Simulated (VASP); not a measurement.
# YTl (Pm-3m) in VASP: further runs, part 2 of 2

VASP 6.6.1. Earlier steps stand in the parts before.

### 3 Single point, r2SCAN

This run uses another cell than the first one, of 24.28 Å³/atom.

Contents of POSCAR:

```
YTl
1.0
    3.6481806871      0.0000000000      0.0000000000
    0.0000000000      3.6481806871      0.0000000000
    0.0000000000      0.0000000000      3.6481806871
Y Tl
1 1
Direct
    0.5000000000      0.5000000000      0.5000000000
    0.0000000000      0.0000000000      0.0000000000
```

Contents of INCAR.step1:

```
SYSTEM = YTl
  PREC = Accurate
  ENCUT = 550
  ISMEAR = -1
  SIGMA = 0.1
  LREAL = .FALSE.
  LASPH = .TRUE.
  NELM = 120
  NBANDS = 19
  GGA = PE
  ALGO = Normal
  EDIFF = 1E-5
  LWAVE = .TRUE.
  LCHARG = .FALSE.
  GGA_COMPAT = .FALSE.
```

Contents of INCAR.step2:

```
SYSTEM = YTl
  PREC = Accurate
  ENCUT = 550
  EDIFF = 1E-6
  ISMEAR = -1
  SIGMA = 0.1
  LREAL = .FALSE.
  LASPH = .TRUE.
  NELM = 120
  ALGO = Normal
  ISIF = 2
  LWAVE = .FALSE.
  LCHARG = .FALSE.
  METAGGA = R2SCAN
  LMIXTAU = .TRUE.
  NBANDS = 19
  ISTART = 1
  GGA_COMPAT = .FALSE.
```

Contents of KPOINTS:

```
Automatic mesh
0
G
  8 8 8
  0 0 0
```

Potentials or basis: VASP PAW PBE potentials, release 64 (Y_sv, Tl_d).

Command:

```console
$ cat potpaw_PBE.64/Y_sv/POTCAR potpaw_PBE.64/Tl_d/POTCAR > POTCAR
$ cp INCAR.step1 INCAR
$ mpirun -np 1 vasp_std > vasp.out
$ cp INCAR.step2 INCAR
$ mpirun -np 1 vasp_std > vasp.out
```

OUTCAR:

```text
SYSTEM = YTl
   PREC = Accurate
   ENCUT = 550
   EDIFF = 1E-6
   ISMEAR = -1
   LREAL = .FALSE.
   LASPH = .TRUE.
   NELM = 120
   ISIF = 2
   METAGGA = R2SCAN
   ISTART = 1

 ion  position               nearest neighbor table
   1  0.500  0.500  0.500-   2 3.16   2 3.16   2 3.16   2 3.16   2 3.16   2 3.16   2 3.16   2 3.16

   2  0.000  0.000  0.000-   1 3.16   1 3.16   1 3.16   1 3.16   1 3.16   1 3.16   1 3.16   1 3.16

  LATTYP: Found a simple cubic cell.
 ALAT       =     3.6481806871

  Lattice vectors:

 A1 = (   3.6481806871,   0.0000000000,   0.0000000000)
 A2 = (   0.0000000000,   3.6481806871,   0.0000000000)
 A3 = (   0.0000000000,   0.0000000000,   3.6481806871)

Analysis of symmetry for initial positions (statically):
=====================================================================
 Subroutine PRICEL returns:
 Original cell was already a primitive cell.

 Routine SETGRP: Setting up the symmetry group for a
 simple cubic supercell.

 Subroutine GETGRP returns: Found 48 space group operations
 (whereof 48 operations were pure point group operations)
 out of a pool of 48 trial point group operations.

The static configuration has the point symmetry O_h .

Analysis of symmetry for dynamics (positions and initial velocities):
=====================================================================
 Subroutine PRICEL returns:
 Original cell was already a primitive cell.

 Routine SETGRP: Setting up the symmetry group for a
 simple cubic supercell.

 Subroutine GETGRP returns: Found 48 space group operations
 (whereof 48 operations were pure point group operations)
 out of a pool of 48 trial point group operations.

The dynamic configuration has the point symmetry O_h .

 Subroutine INISYM returns: Found 48 space group operations
 (whereof 48 operations are pure point group operations),
 and found     1 'primitive' translations

----------------------------------------------------------------------------------------

                                     Primitive cell

  volume of cell :      48.5544

  direct lattice vectors                    reciprocal lattice vectors
     3.648180687  0.000000000  0.000000000     0.274109230  0.000000000  0.000000000
     0.000000000  3.648180687  0.000000000     0.000000000  0.274109230  0.000000000
     0.000000000  0.000000000  3.648180687     0.000000000  0.000000000  0.274109230

  length of vectors
     3.648180687  3.648180687  3.648180687     0.274109230  0.274109230  0.274109230

  position of ions in fractional coordinates (direct lattice)
     0.500000000  0.500000000  0.500000000
     0.000000000  0.000000000  0.000000000

  ion indices of the primitive-cell ions
   primitive index   ion index
                 1           1
                 2           2

----------------------------------------------------------------------------------------

 KPOINTS: Automatic mesh

Automatic generation of k-mesh.
 Grid dimensions read from file:
 generate k-points for:    8    8    8

 Generating k-lattice:

  Cartesian coordinates                     Fractional coordinates (reciprocal lattice)
     0.034263654  0.000000000  0.000000000     0.125000000  0.000000000  0.000000000
     0.000000000  0.034263654  0.000000000     0.000000000  0.125000000  0.000000000
     0.000000000  0.000000000  0.034263654     0.000000000  0.000000000  0.125000000

  Length of vectors
     0.034263654  0.034263654  0.034263654

  Shift w.r.t. Gamma in fractional coordinates (k-lattice)
     0.000000000  0.000000000  0.000000000

 Subroutine IBZKPT returns following result:
 ===========================================

 Found     35 irreducible k-points:

 Following reciprocal coordinates:
            Coordinates               Weight
  0.000000  0.000000  0.000000      1.000000
  0.125000  0.000000  0.000000      6.000000
  0.250000  0.000000  0.000000      6.000000
  0.375000  0.000000  0.000000      6.000000
  0.500000  0.000000  0.000000      3.000000
  0.125000  0.125000  0.000000     12.000000
[... 16 lines left out ...]
  0.375000  0.375000  0.125000     24.000000
  0.500000  0.375000  0.125000     24.000000
 [... further k-points ...]
   k-points           NKPTS =     35   k-points in BZ     NKDIM =     35   number of bands    NBANDS=     19
   number of dos      NEDOS =    301   number of ions     NIONS =      2
   total plane-waves  NPLWV =  21952
   dimension x,y,z NGX =    28 NGY =   28 NGZ =   28
   dimension x,y,z NGXF=    56 NGYF=   56 NGZF=   56
   ions per type =               1   1
   NGX,Y,Z   is equivalent  to a cutoff of  12.76, 12.76, 12.76 a.u.
   NGXF,Y,Z  is equivalent  to a cutoff of  25.52, 25.52, 25.52 a.u.
 SYSTEM =  YTl
   PREC   = accura    normal or accurate (medium, high low for compatibility)
   ISTART =      1    job   : 0-new  1-cont  2-samecut
   ICHARG =      0    charge: 1-file 2-atom 10-const
   ISPIN  =      1    spin polarized calculation?
   LNONCOLLINEAR =      F non collinear calculations
   LSORBIT =      F    spin-orbit coupling
   LASPH  =      T    aspherical Exc in radial PAW
   ENCUT  =  550.0 eV  40.42 Ry    6.36 a.u.   6.98  6.98  6.98*2*pi/ulx,y,z
   NELM   =    120;   NELMIN=  2; NELMDL=  0     # of ELM steps
   EDIFF  = 0.1E-05   stopping-criterion for ELM
   LREAL  =      F    real-space projection
   EDIFFG = 0.1E-04   stopping-criterion for IOM
   NSW    =      0    number of steps for IOM
   IBRION =     -1    ionic relax: 0-MD 1-quasi-New 2-CG
   NFREE  =      0    steps in history (QN), initial steepest desc. (CG)
   ISIF   =      2    stress and relaxation
   ISYM   =      2    0-nonsym 1-usesym 2-fastsym
   POTIM  = 0.5000    time-step for ionic-motion
   TEBEG  =    0.0;   TEEND  =   0.0 temperature during run
   PSTRESS=    0.0 pullay stress
   NELECT =      24.0000    total number of electrons
   NUPDOWN=      -1.0000    fix difference up-down
   EMIN   =  10.00;   EMAX   =-10.00  energy-range for DOS
   EFERMI =   0.00;   METHOD = LEGACY
   ISMEAR =    -1;   SIGMA  =   0.10  broadening in eV -4-tet -1-fermi 0-gaus
   EFERMI_NEDOS =   21; number of points for ismear=-14 and -15
   IALGO  =     38    algorithm
   IMIX   =      4    mixing-type and parameters
     AMIX     =   0.40;   BMIX     =  1.00
     AMIX_MAG =   1.60;   BMIX_MAG =  1.00
  volume/ion in A,a.u.               =      24.28       163.83
  Fermi-wavevector in a.u.,A,eV,Ry     =   1.294401  2.446064 22.796214  1.675474
  Thomas-Fermi vector in A             =   2.425986
   LORBIT       =      0    0 simple, 1 ext, 2 COOP (PROOUT), +10 PAW based schemes
   METAGGA = R2SCAN    functional components
   LHFCALC =     F    Hartree Fock is set to
   AEXX    =    0.0000 exact exchange contribution
   IVDW    =     0    specifies the selected vdW correction
   LEPSILON=     F    determine dielectric tensor
   LRPA    =     F    only Hartree local field effects (RPA)
 non-spin polarized calculation
  energy-cutoff  :      550.00
  volume of cell :       48.55
 maximum number of plane-waves:      1452
 NGX is ok and might be reduce to    28
   NGX = 13   NGY = 13   NGZ = 13

 number of electron      23.9999992 magnetization

 Free energy of the ion-electron system (eV)
  ---------------------------------------------------
  ext. energy  EPLUGINS =         0.00000000
  ---------------------------------------------------
  free energy    TOTEN  =       -74.30963407 eV

  energy without entropy =      -74.27734369  energy(sigma->0) =      -74.29348888

 E-fermi :   6.9622     XC(G=0): -11.7100

 val. band max:        6.9231041948   @ k =   0.5000   0.1250   0.1250
 cond. band min:       7.0268591264   @ k =   0.5000   0.5000   0.0000
 fundamental gap:      0.1037549317
 Fermi energy:         6.9621781099

 k-point     1 :       0.0000    0.0000    0.0000
  band No.  band energies     occupation
      1     -37.5164      2.00000
      2     -16.7824      2.00000
      3     -16.7824      2.00000
      4     -16.7824      2.00000
      5      -5.5940      2.00000
      6      -5.5940      2.00000
[... 11 lines left out ...]
     18      11.0635      0.00000
     19      14.1637      0.00000
[... 485 lines left out ...]
 k-point    24 :       0.5000    0.3750    0.1250
  band No.  band energies     occupation
      1     -37.4763      2.00000
      2     -17.0442      2.00000
      3     -16.9955      2.00000
      4     -16.7751      2.00000
      5      -5.5232      2.00000
      6      -5.3815      2.00000
[... 11 lines left out ...]
     18      14.0311      0.00000
     19      14.9355      0.00000

 [... further k-points ...]

------------------------ aborting loop because EDIFF is reached ----------------------------------------

  FORCE on cell =-STRESS in cart. coord.  units (eV):
  Direction    XX          YY          ZZ          XY          YZ          ZX
  --------------------------------------------------------------------------------------
  -------------------------------------------------------------------------------------
  Total        2.5374240      2.5374240      2.5374240      0.0000000      0.0000000      0.0000000
  in kB       83.7287486     83.7287486     83.7287486      0.0000000      0.0000000      0.0000000
  external PRESSURE =      83.7287486 kB  Pullay stress =       0.0000000 kB

 VOLUME and BASIS-vectors are now :
 -----------------------------------------------------------------------------
  energy-cutoff  :      550.00
  volume of cell :       48.55
      direct lattice vectors                 reciprocal lattice vectors
     3.648180687  0.000000000  0.000000000     0.274109230  0.000000000  0.000000000
     0.000000000  3.648180687  0.000000000     0.000000000  0.274109230  0.000000000
     0.000000000  0.000000000  3.648180687     0.000000000  0.000000000  0.274109230

 POSITION                                       TOTAL-FORCE (eV/Angst)
 -----------------------------------------------------------------------------------
      1.82409      1.82409      1.82409         0.000000      0.000000      0.000000
      0.00000      0.00000      0.00000         0.000000      0.000000      0.000000
 -----------------------------------------------------------------------------------
    total drift:                               -0.000000      0.000000      0.000000

  FREE ENERGIE OF THE ION-ELECTRON SYSTEM (eV)
  ---------------------------------------------------
  free  energy   TOTEN  =       -74.3096340742 eV

  energy  without entropy=      -74.2773436923  energy(sigma->0) =      -74.29348888
```

Wall time 1.7 min (1 thread of Intel Xeon 8481C, shared host); peak memory 0.2 GiB.

Results:

| Quantity | Value |
| --- | --- |
| Free energy | -74.3096 eV |
| Pressure | 8.4 GPa |
| Band gap on the k mesh | zero (bands 12 and 13 overlap by 3.18 eV) |

Levels at points of the mesh, in eV from the Fermi level:
```tsv
k point	band 8	band 9	band 10	band 11	band 12	band 13	band 14	band 15	band 16	band 17
(0.00, 0.00, 0.00)	-12.20	-12.20	-10.05	-0.16	-0.16	3.38	3.38	3.38	4.10	4.10
(0.50, 0.00, 0.00)	-12.18	-12.17	-7.52	-4.67	-0.06	0.65	0.65	3.94	5.18	8.07
(0.50, 0.50, 0.00)	-12.35	-11.91	-6.97	-1.80	-1.80	0.06	2.79	2.79	5.05	5.25
(0.50, 0.50, 0.50)	-11.90	-11.90	-4.47	-3.05	-3.05	-3.05	4.92	4.92	4.92	5.39
```

Caveat: the cell stands under pressure; the PAW data sets were made with another functional, which shifts forces and pressure a little; spin-orbit coupling is left out, which moves the levels of the heavy elements.

### 4 Single point, r2SCAN

This run uses another cell than the first one, of 28.50 Å³/atom.

Contents of POSCAR:

```
YTl
1.0
    3.8484718656      0.0000000000      0.0000000000
    0.0000000000      3.8484718656      0.0000000000
    0.0000000000      0.0000000000      3.8484718656
Y Tl
1 1
Direct
    0.5000000000      0.5000000000      0.5000000000
    0.0000000000      0.0000000000      0.0000000000
```

Contents of INCAR.step1:

```
PREC = Accurate ; ENCUT = 550
ISMEAR = -1 ; SIGMA = 0.1
LREAL = False ; LASPH = True
NELM = 120 ; NBANDS = 19
GGA = PE ; ALGO = Normal
EDIFF = 1E-5 ; LWAVE = True
LCHARG = False ; GGA_COMPAT = False
```

Contents of INCAR.step2:

```
PREC = Accurate ; ENCUT = 550
EDIFF = 1E-6 ; ISMEAR = -1
SIGMA = 0.1 ; LREAL = False
LASPH = True ; NELM = 120
ALGO = Normal ; ISIF = 2
LWAVE = False ; LCHARG = False
METAGGA = R2SCAN ; LMIXTAU = True
NBANDS = 19 ; ISTART = 1
GGA_COMPAT = False
```

Contents of KPOINTS:

```
Automatic mesh
0
Gamma
  8 8 8
```

Command:

```console
$ cat potpaw_PBE.64/Y_sv/POTCAR potpaw_PBE.64/Tl_d/POTCAR > POTCAR
$ cp INCAR.step1 INCAR
$ mpirun -np 1 vasp_std > vasp.out
$ cp INCAR.step2 INCAR
$ mpirun -np 1 vasp_std > vasp.out
```

Wall time 2.4 min (1 thread of Intel Xeon 8481C, shared host); peak memory 0.21 GiB.

It converged, with:

* Free energy: -74.4080 eV
* Pressure: -3.0 GPa
* Band gap on the k mesh: zero (bands 12 and 13 overlap by 2.76 eV)

Levels at points of the mesh, in eV from the Fermi level:
```tsv
k point	band 10	band 11	band 12	band 13	band 14	band 15
(0.00, 0.00, 0.00)	-9.31	-0.14	-0.14	2.83	2.83	2.83
(0.50, 0.00, 0.00)	-7.32	-4.27	0.07	0.61	0.61	3.34
(0.50, 0.50, 0.00)	-6.66	-1.79	-1.79	-0.15	2.32	2.32
(0.50, 0.50, 0.50)	-4.73	-2.56	-2.56	-2.56	3.90	3.90
```

Caveat: the cell stands under tension; the PAW data sets were made with another functional, which shifts forces and pressure a little; spin-orbit coupling is left out, which moves the levels of the heavy elements.

### 5 Summary

| cell | gap on the mesh (eV) | pressure (GPa) |
| --- | --- | --- |
| a = 3.800 Å, 2 atoms | none | -1.1 |
| a = 3.648 Å, 2 atoms | none | 8.4 |
| a = 3.848 Å, 2 atoms | none | -3.0 |

Alike in all rows: task single point; level r2SCAN; potentials or basis VASP PAW PBE potentials, release 64 (Y_sv, Tl_d); no spin polarisation; k mesh 8 × 8 × 8; cutoff (eV) 550; smearing fermi-dirac 0.1 eV.

Caveats: the PAW data sets were made with another functional, which shifts forces and pressure a little; spin-orbit coupling is left out, which moves the levels of the heavy elements; the cell stands under pressure (at least some runs); the cell stands under tension (at least some runs).

Total energies depend on the potentials used, so only differences within one code and one set of settings carry meaning.

The gap in the log of VASP goes by the Fermi energy; the results here count the filled bands.